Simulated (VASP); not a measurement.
# ZrGeSe: relaxation of cell and atoms with PBEsol

ZrGeSe:

```xyz
6
Lattice="3.6824 0.0000 0.0000 0.0000 3.6824 0.0000 0.0000 0.0000 8.2735" Properties=species:S:1:pos:R:3 pbc="T T T"
Zr    0.0000    1.8412    2.1756
Zr    1.8412    0.0000    6.0979
Ge    0.0000    0.0000    8.2735
Ge    1.8412    1.8412    8.2735
Se    0.0000    1.8412    5.1294
Se    1.8412    0.0000    3.1441
```

- Program: VASP 6.6.1
- Task: relaxation of cell and atoms
- Functional: PBEsol
- Potentials or basis: VASP PAW PBE potentials, release 64 (Zr_sv, Ge_d, Se)
- Cutoff: 600 eV
- k mesh: 10 × 10 × 6
- Occupations: methfessel-paxton, width 0.1 eV
- Spin: no spin polarisation
- Further INCAR settings: ALGO = Normal; EDIFF = 1e-07; IBRION = 2; EDIFFG = -0.005; NSW = 90; ISIF = 3

- Pressure after relaxing: 0.0 GPa
- Band gap on the k mesh: none (metal or under the smearing width)

Final structure:
```
Zr Ge Se
1.0
     3.68240    0.00000    0.00000
     0.00000    3.68240    0.00000
     0.00000    0.00000    8.27350
Zr Ge Se
2 2 2
Direct
  0.00000 0.50000 0.26296
  0.50000 0.00000 0.73704
  0.00000 0.00000 0.00000
  0.50000 0.50000 0.00000
  0.00000 0.50000 0.61998
  0.50000 0.00000 0.38002
```

Levels at points of the mesh, in eV from the Fermi level:
| k point | band 30 | band 31 | band 32 | band 33 | band 34 | band 35 |
| --- | --- | --- | --- | --- | --- | --- |
| (0.00, 0.00, 0.00) | -1.79 | -1.79 | -0.90 | -0.34 | 0.14 | 1.06 |
| (0.50, 0.00, 0.00) | -1.94 | -0.66 | -0.66 | 0.52 | 0.52 | 1.80 |
| (0.50, 0.50, 0.00) | -3.70 | -2.32 | -2.32 | 2.67 | 2.67 | 2.67 |
| (0.00, 0.00, 0.50) | -2.53 | -1.71 | -1.71 | 0.06 | 0.67 | 1.10 |
| (0.50, 0.00, 0.50) | -1.82 | -0.40 | -0.40 | 0.70 | 0.70 | 1.73 |
| (0.50, 0.50, 0.50) | -3.52 | -2.31 | -2.31 | 1.25 | 1.25 | 2.67 |

Run time: 78 s on 4 MPI ranks on Intel(R) Xeon(R) 6975P-C (Granite Rapids), with other jobs on the host, peak memory 0.52 GiB a rank.

Caveat: the relaxation stopped at its first step, so nothing moved; the PAW data sets were made with another functional, which shifts forces and pressure a little.
